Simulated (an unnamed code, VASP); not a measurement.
## TlF3 (TlF3 monolayer (from Pnma)): VASP beside the unnamed code

One calculation is typed for both programs; each brings its own data sets. How far apart do they land? The structure shown is the end of the unnamed-code relaxation below.

Method: plane waves, with VASP 6.6.1 beside it; PBE, in the unnamed code.

### 1. The starting structure

The cell holds 8 atoms: 2 Tl and 6 F. Cell: a = 4.973 Å, b = 5.821 Å, c = 28.745 Å, α = 90.0°, β = 90.0°, γ = 90.0°. Vacuum lies along c. The height across the vacuum is the one that the program set for its solve, not the one typed.

### 2. The unnamed code: relaxation, PBE

The unnamed code runs on its PAW soft_1 files.

This run makes the geometry at which the two programs are then compared.

The input, input.yaml:

```yaml
crystal:
  lattice:
    - [4.851, 0.0, 0.0]
    - [0.0, 5.825, 0.0]
    - [0.0, 0.0, 26.472448]
  atoms:
    - { symbol: Tl, position: [0.0, 0.0, 0.5] }
    - { symbol: Tl, position: [0.5798, 0.5, 0.5] }
    - { symbol: F, position: [0.4159, 0.8314, 0.5] }
    - { symbol: F, position: [0.1639, 0.3314, 0.5] }
    - { symbol: F, position: [0.7029, 0.2004, 0.4533015] }
    - { symbol: F, position: [0.8769, 0.7004, 0.5466985] }
    - { symbol: F, position: [0.8769, 0.7004, 0.4533015] }
    - { symbol: F, position: [0.7029, 0.2004, 0.5466985] }
  periodic: [true, true, false]
basis:
  ecutwfc: 420
  xc_grid: 2
hamiltonian:
  xc: pbe
  pseudopotentials: { kind: paw, paw: { folder: soft_1 } }
kpoints:
  mp_grid: { grid: [7, 6, 1] }
scf:
  occupations: { method: fermi_dirac, width: 0.02 }
  max_iter: 80
relax:
  f_tol: 0.005
  max_steps: 60
  cell: {}
output:
  forces: true
checkpoint:
  write: "../cell.run"
  compress: false
  write_wavefunctions: false
  write_every: 100000
```

The run is started by

```
$ dft run input.yaml --threads 32 --pin off --max-ram 84787MiB --backend cuda --events-out ev --progress --plain --runs-dir out --max-vram 78GiB
```

The program printed:

```text
Warning: crystal.periodic: the lattice vector that does not repeat stood 0.000° off the slab's normal, 26.472 Å along it as the deck builds it. The run solves the slab on a vector along the normal, 28 [...]
crystal.periodic: the lattice vector that does not repeat stood 0.000° off the slab's normal, 26.472 Å along it as the deck builds it. The run solves the slab on a vector along the normal, 28.745 Å lo [...]
Engine: dft, aarch64-unknown-linux-gnu
[...]
Pseudopotential: Tl, paw, valence charge 13, recommended cutoff 420 eV (normal), soft_1/Tl.paw
Pseudopotential: F, paw, valence charge 7, recommended cutoff 420 eV (normal), soft_1/F.paw
Functional definition: PBE
[...]
Crystal: 8 atoms, lattice volume = 812.247 Å³
Basis set: ecut = 420 eV, 15855 PW (Γ), exchange–correlation on 72×80×400 points (8 copies of the dense FFT grid, shifted against one another)
Bands: 42, of which v1, the nominal top of the filled ones, is band 34 counted from 1 (33 counted from 0)
[...]
Space group: Pmc21 (ITA 26), of the structure as read, at distance tolerance 9.3e-5 Å
[...]
relax step  11: F+E_penalty+E_count = -27739.70079546 eV  Δ(F+E_penalty+E_count) = -2.151e-3 eV  max|allowed force component| = 3.050e-3 eV/Å  Δτ_max = 0.0000 Å  P = +0.010 N/m  Ω = 832.116 Å³  fix =  [...]
[...]
SCF converged after 7 iterations
[...]
Free energy (F): -27739.700795 eV
[...]
Fermi energy:    -8.381286 eV
--- Per-component energies (eV) ---
[...]
--- Forces (eV/Å), atoms counted from 1 ---
[...]
--- 2D stress c σ (N/m, compression-positive) ---
[...]
P = ½ c Tr σ = 0.0100 N/m
--- Band table (eV; the first three rows and the last of 16) ---
[...]
--- Relaxed structure (9 steps of the walk, 9 accepted, 2 SCFs on fresh bases) ---
[...]
```

The job ended after 8 s (1 × NVIDIA GB200 (shared by up to 2 runs) with 32 threads of Arm Neoverse V2, shared host; peak memory 1.2 GiB).

### 3. VASP: single point, PBE

The same cell, functional, mesh and smearing now go to VASP, with its own data sets.

Lines of VASP's logs that name or quote its potential files are left out.

The input, INCAR:

```
SYSTEM = TlF3
PREC = Accurate
ENCUT = 520
EDIFF = 1E-06
NELM = 120
ISMEAR = -1
SIGMA = 0.02
LREAL = .FALSE.
ALGO = Normal
GGA = PE
NBANDS = 42
LORBIT = 11
LWAVE = .FALSE.
LCHARG = .FALSE.
ISIF = 2
LDIPOL = .TRUE.
IDIPOL = 3
DIPOL = 0.5 0.5 0.46
LVHAR = .TRUE.
LASPH = .TRUE.
GGA_COMPAT = .FALSE.
EFERMI = MIDGAP
NELMDL = -8
KPAR = 2
```

The input, POSCAR:

```
TlF3
1.0
    4.9727098239      0.0000000000      0.0000000000
    0.0000000000      5.8214337107      0.0000000000
    0.0000000000      0.0000000000     28.7448944517
Tl F
2 6
Direct
    0.9729061608      0.9895612120      0.4604721726
    0.6068938392      0.4895612120      0.4604721726
    0.3602905343      0.8159564069      0.4604721726
    0.2195094657      0.3159564069      0.4604721726
    0.7426521062      0.2133411906      0.4128075712
    0.8371478938      0.7133411906      0.5081367740
    0.8371478938      0.7133411906      0.4128075712
    0.7426521062      0.2133411906      0.5081367740
```

The input, KPOINTS:

```
Automatic mesh
0
Gamma
7 6 1
0 0 0
```

PAW data sets: Tl_d and F (PBE family, release 64).

The run is started by

```
$ mpirun -np 2 vasp_std
```

The program printed:

```text
[banner, memory and clock lines left out]
running    2 mpi-ranks, on    1 nodes
 distrk:  each k-point on    1 cores,    2 groups
 distr:  one band on    1 cores,    1 groups

 POSCAR found type information on POSCAR TlF
 POSCAR found :  2 types and       8 ions
 LDA part: xc-table for (Slater+PW92), standard interpolation
 POSCAR, INCAR and KPOINTS ok, starting setup
 FFT: planning ... GRIDC
 FFT: planning ... GRID_SOFT
 FFT: planning ... GRID
 WAVECAR not read
 entering main loop
       N       E                     dE             d eps       ncg     rms          rms(c)
DAV:   1     0.644956834145E+03    0.64496E+03   -0.27068E+04  1744   0.119E+03
DAV:   2     0.950103916605E+02   -0.54995E+03   -0.52976E+03  2024   0.263E+02
DAV:   3    -0.309705661258E+02   -0.12598E+03   -0.12463E+03  1476   0.130E+02
DAV:   4    -0.341051259326E+02   -0.31346E+01   -0.31228E+01  1494   0.247E+01
DAV:   5    -0.341468089520E+02   -0.41683E-01   -0.41647E-01  1596   0.260E+00
DAV:   6    -0.341478767773E+02   -0.10678E-02   -0.10674E-02  1518   0.423E-01
DAV:   7    -0.341479164397E+02   -0.39662E-04   -0.39660E-04  1618   0.702E-02
DAV:   8    -0.341479177607E+02   -0.13210E-05   -0.13208E-05  1252   0.137E-02    0.220E+01
DAV:   9    -0.289788879529E+02    0.51690E+01   -0.20281E+01  1484   0.379E+01    0.201E+01
DAV:  10    -0.290179013019E+02   -0.39013E-01   -0.20284E+00  1426   0.753E+00    0.115E+01
DAV:  11    -0.289091475725E+02    0.10875E+00   -0.44860E-01  1502   0.414E+00    0.412E+00
DAV:  12    -0.288873094298E+02    0.21838E-01   -0.48197E-02  1590   0.175E+00    0.866E-01
DAV:  13    -0.288889225494E+02   -0.16131E-02   -0.13272E-02  1466   0.610E-01    0.237E-01
DAV:  14    -0.288898175058E+02   -0.89496E-03   -0.85890E-04  1492   0.143E-01    0.796E-02
[...]
DAV:  19    -0.288906485244E+02   -0.70801E-04   -0.45622E-06  1228   0.120E-02    0.327E-03
DAV:  20    -0.288906864447E+02   -0.37920E-04   -0.28239E-06  1230   0.716E-03    0.313E-03
DAV:  21    -0.288907062313E+02   -0.19787E-04   -0.38833E-07  1022   0.283E-03    0.692E-04
DAV:  22    -0.288907130386E+02   -0.68074E-05   -0.19428E-07  1032   0.167E-03    0.382E-04
DAV:  23    -0.288907174292E+02   -0.43906E-05   -0.19968E-07   962   0.115E-03    0.448E-04
DAV:  24    -0.288907185050E+02   -0.10758E-05   -0.33626E-08  1044   0.840E-04    0.217E-04
DAV:  25    -0.288907197504E+02   -0.12453E-05   -0.34186E-08   970   0.621E-04    0.230E-04
DAV:  26    -0.288907201236E+02   -0.37327E-06   -0.85095E-09  1040   0.503E-04
   1 F= -.28890720E+02 E0= -.28890720E+02  d E =0.000000E+00
```

From OUTCAR (step 3):

```text
ion  position               nearest neighbor table
   1  0.973  0.990  0.460-   3 2.18   5 2.21   8 2.21   7 2.22   6 2.22   4 2.26   2 3.43   2 3.43

  LATTYP: Found a simple orthorhombic cell.
 ALAT       =     4.9727098239
 B/A-ratio  =     1.1706763348
 C/A-ratio  =     5.7805292224

 Subroutine GETGRP returns: Found  4 space group operations
 (whereof  1 operations were pure point group operations)

The static configuration has the point symmetry C_1 .
 The point group associated with its full space group is C_2v.

 Found     16 irreducible k-points:

   k-points           NKPTS =     16   k-points in BZ     NKDIM =     16   number of bands    NBANDS=     42

   dimension x,y,z NGX =    40 NGY =   48 NGZ =  216
   dimension x,y,z NGXF=    80 NGYF=   96 NGZF=  432

   ENCUT  =  520.0 eV  38.22 Ry    6.18 a.u.   9.25 10.82 53.45*2*pi/ulx,y,z

   NELECT =      68.0000    total number of electrons

 k-points in reciprocal lattice and weights: Automatic mesh
   0.00000000  0.00000000  0.00000000       0.024
   0.14285714  0.00000000  0.00000000       0.048
   0.28571429  0.00000000  0.00000000       0.048
   0.42857143  0.00000000  0.00000000       0.048
   0.00000000  0.16666667  0.00000000       0.048
   0.14285714  0.16666667  0.00000000       0.095
   0.28571429  0.16666667  0.00000000       0.095
   0.42857143  0.16666667  0.00000000       0.095
   0.00000000  0.33333333  0.00000000       0.048
[...]
0.28571429  0.50000000  0.00000000       0.048
   0.42857143  0.50000000  0.00000000       0.048

 dipolmoment           0.000000      0.000000      0.000004 electrons x Angstroem

 average (electrostatic) potential at core
       1 -94.5053       2 -94.5053       3 -84.6894       4 -84.6894       5 -84.5467
       6 -84.5467       7 -84.5467       8 -84.5467

 E-fermi :  -7.1424

 k-point     1 :       0.0000    0.0000    0.0000
  band No.  band energies     occupation
    ...
     30      -8.5747      2.00000
     31      -8.5233      2.00000
     32      -8.5183      2.00000
     33      -8.4625      2.00000
     34      -8.4421      2.00000
     35      -5.8974      0.00000
     36      -3.0289      0.00000
     37      -0.3347      0.00000
     38       0.9240      0.00000
     39       1.3470      0.00000
    ...

 k-point     2 :       0.1429    0.0000    0.0000
  band No.  band energies     occupation
    ...
     30      -8.6049      2.00000
     31      -8.5578      2.00000
     32      -8.4976      2.00000
     33      -8.4703      2.00000
     34      -8.4284      2.00000
     35      -5.7124      0.00000
     36      -3.1319      0.00000
     37      -0.2474      0.00000
     38       1.0009      0.00000
     39       1.4492      0.00000
    ...

 k-point     3 :       0.2857    0.0000    0.0000
  band No.  band energies     occupation
    ...
     30      -8.5816      2.00000
     31      -8.5311      2.00000
     32      -8.4956      2.00000
     33      -8.4809      2.00000
     34      -8.4046      2.00000
     35      -5.2328      0.00000
     36      -3.4486      0.00000
     37       0.0001      0.00000
     38       1.0438      0.00000
     39       1.5643      0.00000
    ...

  Total       -0.0126515      0.0725544     -0.0850691      0.0000000      0.0000000      0.0000000
  in kB       -0.0243596      0.1396980     -0.1637942      0.0000000      0.0000000      0.0000000
  external PRESSURE =      -0.0161519 kB  Pullay stress =       0.0000000 kB

  energy-cutoff  :      520.00
  volume of cell :      832.12
      direct lattice vectors                 reciprocal lattice vectors
     4.972709824  0.000000000  0.000000000     0.201097598  0.000000000  0.000000000
     0.000000000  5.821433711  0.000000000     0.000000000  0.171778989  0.000000000
     0.000000000  0.000000000 28.744894452     0.000000000  0.000000000  0.034788787

 POSITION                                       TOTAL-FORCE (eV/Angst)
 -----------------------------------------------------------------------------------
      4.83798      5.76066     13.23622         0.017662      0.011978      0.000000
      3.01791      2.84995     13.23622        -0.017662      0.011978      0.000000
      1.79162      4.75004     13.23622         0.022555     -0.004284      0.000000
      1.09156      1.83932     13.23622        -0.022555     -0.004284      0.000000
      3.69299      1.24195     11.86611        -0.005546     -0.003847     -0.036033
      4.16289      4.15267     14.60634         0.005546     -0.003847      0.036033
      4.16289      4.15267     11.86611         0.005546     -0.003847     -0.036033
      3.69299      1.24195     14.60634        -0.005546     -0.003847      0.036033
 -----------------------------------------------------------------------------------
    total drift:                                0.000054      0.001714      0.000132

  FREE ENERGIE OF THE ION-ELECTRON SYSTEM (eV)
  ---------------------------------------------------
  free  energy   TOTEN  =       -28.8907201236 eV

  energy  without entropy=      -28.8907201236  energy(sigma->0) =      -28.89072012

 vacuum level on the upper side and lower side of the slab         1.275         1.275

 total charge
# of ion       s       p       d       tot
------------------------------------------
    1        0.672   0.406   9.857  10.935
    2        0.672   0.406   9.857  10.935
    3        1.742   4.303   0.000   6.044
    4        1.742   4.303   0.000   6.044
    5        1.746   4.282   0.000   6.028
    6        1.746   4.282   0.000   6.028
    7        1.746   4.282   0.000   6.028
    8        1.746   4.282   0.000   6.028
--------------------------------------------------
tot         11.813  26.544  19.714  58.071

[... 3 further parts left out ...]
```

### 4. Differences

Known differences besides the potentials themselves: the unnamed code cuts the interaction across the vacuum, VASP repeats the sheet with a dipole correction (LDIPOL); the cutoff is 420 eV in the unnamed code and 520 eV in VASP. Total energies have different zeros and are not compared.

Compared:

```
              quantity  unnamed  VASP  difference
gap on the k mesh (eV)   2.518  2.490      +0.028
```

The largest component of a force difference here is 33 meV/Å. A gap on the mesh is an upper bound, since the band edges may lie between its points; neither run holds spin-orbit coupling, which can move the band edges of a compound of Tl. Where the cell holds vacuum, a pressure given here is an average over it and none of the material.

### 5. Results

| Item | Value |
| --- | --- |
| r.m.s. force difference (single point, PBE) | 16 meV/Å |

The r.m.s. force difference is 16 meV/Å (single point, PBE), beyond the 12 meV/Å picked in this series as the mark of a large difference. What causes the difference of the single point, PBE pair stays open here. How closely two codes agree says nothing of how well the functional describes the real material.

[Lines on the potential files, build, host, timing and source positions are cut from VASP's logs without a mark.]

[Logs are printed without paths, hosts, clocks, repeated set-up lines and the standing remarks that a program may print on its own settings, such as how far it seeks lower states.]

[Hosts, paths, dates, database ids (printed as entryN), source tags and the programs' standing remarks are cut or masked in the printed files.]

[VASP runs that did not converge can be left out without a line of their own.]
